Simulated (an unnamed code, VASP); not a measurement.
# TaC: VASP beside the unnamed code

One calculation is typed for both programs; each brings its own data sets. How far apart do they land? The cell is taken from a series of runs on this material, whose earlier steps may have relaxed, scaled, displaced or heated it; both programs get it as it stands.

Calculated with the unnamed code; plane waves, with VASP 6.6.1 beside it; PBEsol.

### 1. The starting structure

Symmetry: Fm-3m, No. 225, cubic system. Conventional cell: a = 4.380 Å, b = 4.380 Å, c = 4.380 Å, α = 90.00°, β = 90.00°, γ = 90.00°. C has 6 Ta at 2.19 Å nearest. Ta has 6 C at 2.19 Å nearest. Farther neighbours are not listed.

### 2. The unnamed code: zone-centre phonons, PBEsol, pair 1

The unnamed code runs on its PAW soft_1 files.

Second derivatives magnify differences that forces hide, and they need a tight electronic threshold.

Contents of input.yaml:

```yaml
crystal:
  lattice:
    - [0.0, 2.1897609584, 2.1897609584]
    - [2.1897609584, 0.0, 2.1897609584]
    - [2.1897609584, 2.1897609584, 0.0]
  atoms:
    - { symbol: C, position: [0.5, 0.5, 0.5] }
    - { symbol: Ta, position: [0.0, 0.0, 0.0] }
kpoints:
  mp_grid: { grid: [16, 16, 16] }
hamiltonian:
  xc: pbesol
  pseudopotentials: { kind: paw, paw: { folder: soft_1 }, xc_functional: pbe }
scf:
  occupations: { method: methfessel_paxton, width: 0.2 }
output:
  eigenvalues: true
phonons:
  method: dfpt
```

Run with:

```bash
$ dft run input.yaml --threads 4 --pin off --max-ram 10240MiB --backend cpu --events-out ev --progress --plain --runs-dir out
```

Numbers of over 12 decimals in the logs are rounded to 6 here.

The log of the run:

```text
Engine: dft, x86_64-unknown-linux-gnu
Pseudopotentials: kind: paw
Pseudopotential: C, paw, valence charge 4, recommended cutoff 420 eV (normal), soft_1/C.paw
Pseudopotential: Ta, paw, valence charge 13, recommended cutoff 420 eV (normal), soft_1/Ta.paw
Functional definition: PBEsol
  exchange = pbesol_x
  correlation = pbesol_c
Crystal: 2 atoms, lattice volume = 21.000 Å³
Basis set: ecut = 420 eV, 411 PW (Γ), exchange–correlation on 48×48×48 points (8 copies of the dense FFT grid, shifted against one another)
Bands: 13, of which v1, the nominal top of the filled ones, is band 9 counted from 1 (8 counted from 0)
Symmetry: 48 space group operations
k-points: 349 of 4096 (irreducible under 8 space group operations, time reversal used)
Non-local potential: C, projectors of the file, l = 0: 2, l = 1: 2, l = 2: 1
Non-local potential: Ta, projectors of the file, l = 0: 3, l = 1: 2, l = 2: 2, l = 3: 1
PAW form: soft (Blöchl's): semilocal exchange-correlation on the pseudo side does not see the compensation charge
PAW frozen core: C, regenerated for the run's functional, and the local potential with it (the file was generated under x = pbe(κ = 0.804, μ = 0.219515), c = pbe(β = 0.066725))
PAW frozen core: Ta, regenerated for the run's functional, and the local potential with it (the file was generated under x = pbe(κ = 0.804, μ = 0.219515), c = pbe(β = 0.066725))
PAW one-centre angular grid: C, 110 points (default); XC on 64 Gauss nodes
PAW one-centre angular grid: Ta, 590 points (default); XC on 64 Gauss nodes
Initial density: superposition of atomic densities (chi_scale 0.1, normalization cell, long waves kept (reshape's long-wave potential 0.00 eV rms))
Initial wavefunctions: pseudopotential atomic-orbital guess
Functional: x = pbesol(κ = 0.804, μ = 0.123457), c = pbesol(β = 0.046)
SCF iter   1: F=—  HF=-10056.302777 eV  |F-HF|=—  |Δ(HF+E_count)|=         —  Δρ=1.08e-1  dr2=3.37e0  ethr=3.10e-3  ⟨swp⟩=5.0  Hψ=48782  notcnv=0  defer=2
automatic band count: the SCF goes on with 17 bands, as 13 were too few: they end inside the smearing window of the response
preconditioner: auto → none  [metal: Δε(μ)=0.025 eV  Ē_g=15.843 eV  σ=0.200 eV  W_gap=0.11  n_scr=8 (ndim 8)  ℏωp=24.3 eV  f_vac=0.000  D(μ)=0.66/eV (n_scr^D=0)  sad-step TF]
SCF iter   2: F=—  HF=-10055.929914 eV  |F-HF|=—  |Δ(HF+E_count)|=   3.73e-1  S|Δr|=    0.00e0  Δρ=8.13e-2  dr2=1.91e0  ethr=3.10e-3  ⟨swp⟩=1.6  Hψ=8964  notcnv=0  defer=227
SCF iter   3: F=—  HF=-10055.451933 eV  |F-HF|=—  |Δ(HF+E_count)|=   4.78e-1  S|Δr|=    0.00e0  Δρ=2.01e-2  dr2=1.13e-1  ethr=3.10e-3  ⟨swp⟩=2.0  Hψ=8298  notcnv=0  defer=227
SCF iter   4: F=—  HF=-10055.422149 eV  |F-HF|=—  |Δ(HF+E_count)|=   2.98e-2  S|Δr|=    0.00e0  Δρ=7.62e-4  dr2=6.61e-5  ethr=6.64e-4  ⟨swp⟩=1.1  Hψ=8627  notcnv=0  defer=898
SCF iter   5: F=—  HF=-10055.422202 eV  |F-HF|=—  |Δ(HF+E_count)|=   5.35e-5  S|Δr|=    0.00e0  Δρ=1.09e-4  dr2=1.04e-6  ethr=3.89e-7  ⟨swp⟩=2.2  Hψ=6960  notcnv=0  defer=903
SCF iter   6: F=—  HF=-10055.422202 eV  |F-HF|=—  |Δ(HF+E_count)|=   1.80e-7  S|Δr|=    0.00e0  Δρ=1.53e-5  dr2=2.63e-8  ethr=6.11e-9  ⟨swp⟩=2.6  Hψ=7786  notcnv=0  defer=944
SCF iter   7: F=—  HF=-10055.422202 eV  |F-HF|=—  |Δ(HF+E_count)|=   2.35e-9  S|Δr|=    0.00e0  Δρ=2.86e-6  dr2=1.32e-9  ethr=1.55e-10  ⟨swp⟩=2.6  Hψ=7790  notcnv=0  defer=944
SCF iter   8: F=—  HF=-10055.422202 eV  |F-HF|=—  |Δ(HF+E_count)|=  1.55e-10  S|Δr|=    0.00e0  Δρ=3.12e-7  dr2=1.35e-11  ethr=7.75e-12  ⟨swp⟩=1.8  Hψ=5730  notcnv=0  defer=944
SCF iter   9: F=-10055.422202 eV  HF=-10055.422202 eV  |F-HF|=5.46e-12  |Δ(HF+E_count)|=  5.46e-12  S|Δr|=    0.00e0  Δρ=2.40e-8  dr2=9.50e-14  ethr=1.00e-12  ⟨swp⟩=10.3  Hψ=26407  notcnv=0
SCF 1 converged in 9 iterations: F = -10055.422202 eV  dr2 = 9.50e-14
  greatest PAW one-centre occupation: 0.999 electrons in one spin orbital (limit 2), on the Ta atom at site 1 (counted from 0), in its partial waves of l = 0
DFPT response loops at Γ: preconditioner auto → Kerker (q_TF=auto, 2.634 Å⁻¹) (partly filled bands, converged f_vac=0.000); β = 1.00, the filter's whole step (`scf.mixing.beta` (0.50) is not read by the response loops under this deck's `scf.mixing.preconditioner`; to damp them name `kerker` or `kerker_dos`, under which they read `scf.mixing.beta`, and type it under 1.00, their step now; both keys bind the ground state too); Broyden in place of MSR1
SCF converged after 9 iterations
Stability not checked: this state was not tested for a lower state beside it, because cold or Methfessel-Paxton smearing, or corrected tetrahedra, fill the levels in a way that the test cannot read (fill_not_monotonic; see scf.lower_state_search)
Free energy (F): -10055.422202 eV
Harris-Foulkes:  -10055.422202 eV  (|F-HF|=5.46e-12)
Internal energy: -10055.424873 eV  (E = F + TS)
E sigma→0 (E₀):  -10055.422870 eV
Entropy (-TS):   0.002671 eV (1.335 meV/atom)
Fermi energy:    20.847204 eV
--- Per-component energies (eV) ---
  E_band       = -49.582355
  E_kinetic    = 484.204541
  E_local      = -515.829867  (includes V_loc(G=0)·N_el)
  E_nonlocal   = 15.351848
  E_hartree    = 187.284909
  E_xc         = -368.221043
  E_vxc        = -294.791729  (∫ρ·V_xc dr)
  E_paw        = -8277.716504  (= ΣΔE_a)
  E_vpaw       = -113.087081  (= ΣTr[D̂ρ^β])
  E_aug_tail   = 0.000116  (compensation charges beyond the density's cutoff)
  E_ewald      = -1580.733687
  E_core_change = 0.234813  (= ΣΔE_core)
  E_smearing   = 0.002671  (= −TS)
  E_closure    = 0.000000  (closes the sum)
  Σ components = -10055.422202   (vs F -10055.422202, Δ=0.00e0)
--- Band table (eV; the first three rows and the last of 349) ---
  k-point 0: bands = [... 5 lower, 19.4392, 19.4392, 19.4392, 20.3879, 20.3879, 20.3879, 21.6008, 21.6008, ... 4 higher]
  k-point 1: bands = [... 5 lower, 18.8295, 19.1931, 19.1931, 19.9871, 19.9871, 20.7628, 22.4821, 22.4821, ... 4 higher]
  k-point 2: bands = [... 5 lower, 17.7737, 18.2955, 18.2955, 20.1554, 20.1554, 21.2049, 23.9040, 23.9040, ... 4 higher]
  k-point 348: bands = [... 5 lower, 15.3704, 15.7575, 15.7575, 22.6005, 22.6005, 25.3541, 26.2788, 27.9037, ... 4 higher]
--- Phonons (Γ-DFPT): 2 representative perturbations + reference, on 349 of 4096 k-points (Σ response iterations 6) ---
  k mesh reduced under 8 symmetry operations, with k and −k counted as one. Each operation leaves every solved perturbation unchanged. A smaller set is not used because it would not reduce the number of displacements times k-points to solve
  ASR residual: 2.088e-5 → 0.000e0 eV/Å²; symmetrization residual: 1.826e-7 eV/Å²
  ASR residual per site (eV/Å²): 2.09e-5 3.01e-6
  Γ frequencies (cm⁻¹): 0.00 0.00 0.00 609.82 609.82 609.82
  non-analytic LO–TO correction: not included (Born effective charges unavailable; polar crystals: no LO–TO splitting at Γ)
```

Elapsed: 12 s, on 4 threads of Intel Xeon at 2.70GHz, shared host; peak memory 0.62 GiB.

### 3. VASP: zone-centre phonons, PBEsol, pair 1

The same cell, functional, mesh and smearing now go to VASP, with its own data sets.

Lines of VASP's logs that name or quote its potential files are left out.

Contents of INCAR:

```
SYSTEM = TaC
PREC = Accurate
ENCUT = 600
EDIFF = 1E-08
NELM = 120
ISMEAR = 1
SIGMA = 0.2
LREAL = .FALSE.
ALGO = Normal
GGA = PS
NBANDS = 13
LASPH = .TRUE.
LORBIT = 11
LWAVE = .FALSE.
LCHARG = .FALSE.
ISIF = 2
IBRION = 8
GGA_COMPAT = .FALSE.
KPAR = 2
```

Contents of POSCAR:

```
TaC
1.0
    0.0000000000      2.1897609584      2.1897609584
    2.1897609584      0.0000000000      2.1897609584
    2.1897609584      2.1897609584      0.0000000000
C Ta
1 1
Direct
    0.5000000000      0.5000000000      0.5000000000
    0.0000000000      0.0000000000      0.0000000000
```

Contents of KPOINTS:

```
Automatic mesh
0
Gamma
16 16 16
0 0 0
```

Potentials, in the order of the species: C and Ta_pv (PBE family, release 64).

Run with:

```bash
$ mpirun -np 2 vasp_std
```

The log of the run:

```text
[banner, memory and clock lines left out]
running    2 mpi-ranks, on    1 nodes
 distrk:  each k-point on    1 cores,    2 groups
 distr:  one band on    1 cores,    1 groups

 POSCAR found type information on POSCAR C Ta
 POSCAR found :  2 types and       2 ions
|                                                                             |
|               ----> ADVICE to this user running VASP <----                  |
|                                                                             |
|     You enforced a specific xc type in the INCAR file but a different       |
|     [... a line on the potential file left out ...]
|     I HOPE YOU KNOW WHAT YOU ARE DOING!                                     |
|                                                                             |

 LDA part: xc-table for (Slater+PW92), standard interpolation
 POSCAR, INCAR and KPOINTS ok, starting setup
 FFT: planning ... GRIDC
 FFT: planning ... GRID_SOFT
 FFT: planning ... GRID
 WAVECAR not read
 entering main loop
       N       E                     dE             d eps       ncg     rms          rms(c)
DAV:   1     0.868196481539E+02    0.86820E+02   -0.86725E+03  3770   0.127E+03
DAV:   2    -0.237330280301E+02   -0.11055E+03   -0.10558E+03  4593   0.322E+02
DAV:   3    -0.267031493008E+02   -0.29701E+01   -0.29467E+01  4623   0.469E+01
DAV:   4    -0.267232079832E+02   -0.20059E-01   -0.20051E-01  4175   0.414E+00
DAV:   5    -0.267233420519E+02   -0.13407E-03   -0.13406E-03  4561   0.308E-01    0.273E+01
DAV:   6    -0.235455036531E+02    0.31778E+01   -0.80397E+00  4365   0.261E+01    0.105E+01
DAV:   7    -0.235133668644E+02    0.32137E-01   -0.40673E-01  4435   0.498E+00    0.654E+00
DAV:   8    -0.234855887209E+02    0.27778E-01   -0.89102E-02  4460   0.219E+00    0.112E+00
DAV:   9    -0.234808089668E+02    0.47798E-02   -0.12813E-02  4335   0.727E-01    0.110E-01
DAV:  10    -0.234807824153E+02    0.26551E-04   -0.66842E-04  4630   0.316E-01    0.414E-02
DAV:  11    -0.234807571655E+02    0.25250E-04   -0.45637E-05  4505   0.701E-02    0.879E-03
DAV:  12    -0.234807567788E+02    0.38674E-06   -0.70454E-06  4485   0.238E-02    0.331E-03
DAV:  13    -0.234807564234E+02    0.35543E-06   -0.30362E-07  4597   0.492E-03    0.279E-03
DAV:  14    -0.234807564072E+02    0.16172E-07   -0.62465E-08  4415   0.194E-03    0.184E-04
DAV:  15    -0.234807564141E+02   -0.68492E-08   -0.21798E-09  2110   0.453E-04
   1 F= -.23480756E+02 E0= -.23481610E+02  d E =0.256174E-02
 Linear response reoptimize wavefunctions to high precision
DAV:   1    -0.234807564139E+02    0.15393E-09   -0.24015E-10  2305   0.151E-04
DAV:   2    -0.234807564139E+02   -0.17735E-10   -0.16868E-11  1965   0.361E-05
 Linear response DOF=           2
 Linear response progress:
  Degree of freedom:   1/  2
       N       E                     dE             d eps       ncg     rms          rms(c)
RMM:   1    -0.125472070762E+00   -0.12547E+00    0.30101E-02 19883   0.218E+00
RMM:   2    -0.120713001456E+00    0.47591E-02   -0.34238E-03 15618   0.410E-01    0.156E-01
RMM:   3    -0.121023071657E+00   -0.31007E-03   -0.88027E-04 13711   0.187E-01    0.736E-02
RMM:   4    -0.121921384300E+00   -0.89831E-03   -0.47423E-04 14419   0.132E-01    0.168E-02
RMM:   5    -0.121958482041E+00   -0.37098E-04   -0.18974E-05 16140   0.337E-02    0.350E-03
RMM:   6    -0.121972796056E+00   -0.14314E-04   -0.15408E-06 16330   0.774E-03    0.127E-03
RMM:   7    -0.121964019463E+00    0.87766E-05   -0.16960E-07 16375   0.235E-03    0.227E-04
RMM:   8    -0.121966412962E+00   -0.23935E-05   -0.28847E-08 16714   0.760E-04    0.115E-04
RMM:   9    -0.121965140446E+00    0.12725E-05   -0.93750E-10 16264   0.287E-04    0.135E-05
RMM:  10    -0.121965070713E+00    0.69732E-07   -0.18305E-09 18356   0.870E-05    0.772E-06
RMM:  11    -0.121965141614E+00   -0.70900E-07   -0.46047E-09 16991   0.281E-05    0.171E-06
RMM:  12    -0.121965162304E+00   -0.20690E-07    0.11992E-09 16913   0.101E-05    0.928E-07
RMM:  13    -0.121965163347E+00   -0.10430E-08   -0.16674E-09 11713   0.344E-06    0.635E-07
 first order change of Fermi-energy   0.13662E-03
 force on displaced ion       1 direction 1 : -15.465   0.000   0.000
 Linear response progress:
  Degree of freedom:   2/  2
       N       E                     dE             d eps       ncg     rms          rms(c)
RMM:   1    -0.139702472880E+00   -0.13970E+00    0.10847E+01  9404   0.264E+01
RMM:   2    -0.168963740610E+00   -0.29261E-01   -0.26644E-02 13885   0.158E+00    0.122E-01
RMM:   3    -0.168008555089E+00    0.95519E-03   -0.20267E-03 16626   0.353E-01    0.604E-02
RMM:   4    -0.167229957207E+00    0.77860E-03   -0.26121E-04 17557   0.129E-01    0.203E-02
RMM:   5    -0.166987379338E+00    0.24258E-03   -0.22637E-05 17958   0.292E-02    0.486E-03
RMM:   6    -0.166970944907E+00    0.16434E-04   -0.38637E-06 17251   0.102E-02    0.976E-04
RMM:   7    -0.166968006117E+00    0.29388E-05   -0.22476E-06 18395   0.325E-03    0.323E-04
RMM:   8    -0.166968838785E+00   -0.83267E-06   -0.19403E-07 18281   0.129E-03    0.106E-04
RMM:   9    -0.166970014601E+00   -0.11758E-05   -0.28852E-07 17317   0.613E-04    0.300E-05
RMM:  10    -0.166970266192E+00   -0.25159E-06   -0.12434E-07 18469   0.312E-04    0.142E-05
RMM:  11    -0.166970407141E+00   -0.14095E-06   -0.93736E-08 19158   0.162E-04    0.210E-06
RMM:  12    -0.166970407882E+00   -0.74103E-09   -0.54700E-08 18619   0.885E-05    0.202E-06
 first order change of Fermi-energy   0.22104E-03
 force on displaced ion       2 direction 1 : -15.471   0.000   0.000
 Linear response finished
```

Parts of OUTCAR (step 3):

```text
ion  position               nearest neighbor table
   1  0.500  0.500  0.500-   2 2.19   2 2.19   2 2.19   2 2.19   2 2.19   2 2.19
   2  0.000  0.000  0.000-   1 2.19   1 2.19   1 2.19   1 2.19   1 2.19   1 2.19

  LATTYP: Found a face centered cubic cell.
 ALAT       =     4.3795219168

 Subroutine GETGRP returns: Found 48 space group operations
 (whereof 48 operations were pure point group operations)

The static configuration has the point symmetry O_h .

 Found    145 irreducible k-points:

   k-points           NKPTS =    145   k-points in BZ     NKDIM =    145   number of bands    NBANDS=     13

   dimension x,y,z NGX =    28 NGY =   28 NGZ =   28
   dimension x,y,z NGXF=    56 NGYF=   56 NGZF=   56

   ENCUT  =  600.0 eV  44.10 Ry    6.64 a.u.   6.19  6.19  6.19*2*pi/ulx,y,z

   NELECT =      15.0000    total number of electrons

 k-points in reciprocal lattice and weights: Automatic mesh
   0.00000000  0.00000000  0.00000000       0.000
   0.06250000  0.00000000  0.00000000       0.002
   0.12500000  0.00000000  0.00000000       0.002
   0.18750000  0.00000000  0.00000000       0.002
   0.25000000  0.00000000  0.00000000       0.002
   0.31250000  0.00000000  0.00000000       0.002
   0.37500000  0.00000000  0.00000000       0.002
   0.43750000  0.00000000  0.00000000       0.002
   0.50000000  0.00000000  0.00000000       0.001
[...]
-0.31250000  0.50000000  0.18750000       0.003
  -0.25000000  0.50000000  0.25000000       0.001

 average (electrostatic) potential at core
       1 -46.3810       2 -34.3048

  Total        2.1357167      2.1357167      2.1357167      0.0000000      0.0000000      0.0000000
  in kB      162.9423975    162.9423975    162.9423975      0.0000000      0.0000000      0.0000000
  external PRESSURE =     162.9423975 kB  Pullay stress =       0.0000000 kB

  energy-cutoff  :      600.00
  volume of cell :       21.00
      direct lattice vectors                 reciprocal lattice vectors
     0.000000000  2.189760958  2.189760958    -0.228335425  0.228335425  0.228335425
     2.189760958  0.000000000  2.189760958     0.228335425 -0.228335425  0.228335425
     2.189760958  2.189760958  0.000000000     0.228335425  0.228335425 -0.228335425

 POSITION                                       TOTAL-FORCE (eV/Angst)
 -----------------------------------------------------------------------------------
      2.18976      2.18976      2.18976         0.000000      0.000000     -0.000000
      0.00000      0.00000      0.00000         0.000000      0.000000      0.000000
 -----------------------------------------------------------------------------------
    total drift:                                0.000000      0.000000      0.000000

 Eigenvectors and eigenvalues of the dynamical matrix
 ----------------------------------------------------

   1 f  =   18.318955 THz   115.101390 2PiTHz  611.054571 cm-1    75.761077 meV
             X         Y         Z           dx          dy          dz
      2.189761  2.189761  2.189761     0.000000    0.968367    0.000000
      0.000000  0.000000  0.000000     0.000000   -0.249532    0.000000

   2 f  =   18.318955 THz   115.101390 2PiTHz  611.054571 cm-1    75.761077 meV
             X         Y         Z           dx          dy          dz
      2.189761  2.189761  2.189761     0.968367    0.000000    0.000000
      0.000000  0.000000  0.000000    -0.249532    0.000000    0.000000

   3 f  =   18.318955 THz   115.101390 2PiTHz  611.054571 cm-1    75.761077 meV
             X         Y         Z           dx          dy          dz
      2.189761  2.189761  2.189761     0.000000    0.000000    0.968367
      0.000000  0.000000  0.000000     0.000000    0.000000   -0.249532

   4 f/i=    0.000748 THz     0.004699 2PiTHz    0.024944 cm-1     0.003093 meV
             X         Y         Z           dx          dy          dz
      2.189761  2.189761  2.189761     0.000000   -0.249532    0.000000
      0.000000  0.000000  0.000000     0.000000   -0.968367    0.000000

   5 f/i=    0.000748 THz     0.004699 2PiTHz    0.024944 cm-1     0.003093 meV
             X         Y         Z           dx          dy          dz
      2.189761  2.189761  2.189761    -0.249532    0.000000    0.000000
      0.000000  0.000000  0.000000    -0.968367    0.000000    0.000000

   6 f/i=    0.000748 THz     0.004699 2PiTHz    0.024944 cm-1     0.003093 meV
             X         Y         Z           dx          dy          dz
      2.189761  2.189761  2.189761     0.000000    0.000000   -0.249532
      0.000000  0.000000  0.000000     0.000000    0.000000   -0.968367

 ELASTIC MODULI CONTR FROM IONIC RELAXATION (kBar)
 Direction    XX          YY          ZZ          XY          YZ          ZX
 --------------------------------------------------------------------------------
 XX           0.0000      0.0000      0.0000      0.0000      0.0000      0.0000
 YY           0.0000      0.0000      0.0000      0.0000      0.0000      0.0000
 ZZ           0.0000      0.0000      0.0000      0.0000      0.0000      0.0000
 XY           0.0000      0.0000      0.0000      0.0000      0.0000      0.0000
 YZ           0.0000      0.0000      0.0000      0.0000      0.0000      0.0000
 ZX           0.0000      0.0000      0.0000      0.0000      0.0000      0.0000
 --------------------------------------------------------------------------------
```

### 4. Differences

Known differences besides the potentials themselves: the data sets hold 17 valence electrons in the unnamed code (on its PAW soft_1 files) and 15 in VASP; the cutoff is 420 eV in the unnamed code and 600 eV in VASP; the unnamed code makes its cores anew for this functional, VASP keeps those of its PBE data sets. Total energies have different zeros and are not compared.

Compared:

| quantity | unnamed code | VASP | difference |
| --- | --- | --- | --- |
| optical mode 1 to 3 (cm⁻¹) | 609.8 | 611.1 | -0.20 % |

Modes are paired by rising frequency, not by their patterns, so a pair may set unlike modes beside each other; they are those without the splitting of longitudinal modes.

(Continued in part 2 of 2.)

[Lines on the potential files, build, host, timing and source positions are cut from VASP's logs without a mark.]

[Logs are printed without paths, hosts, clocks, repeated set-up lines and the standing remarks that a program may print on its own settings, such as how far it seeks lower states.]

[Hosts, paths, dates, database ids (printed as entryN), source tags and the programs' standing remarks are cut or masked in the printed files.]

[VASP runs that did not converge can be left out without a line of their own.]
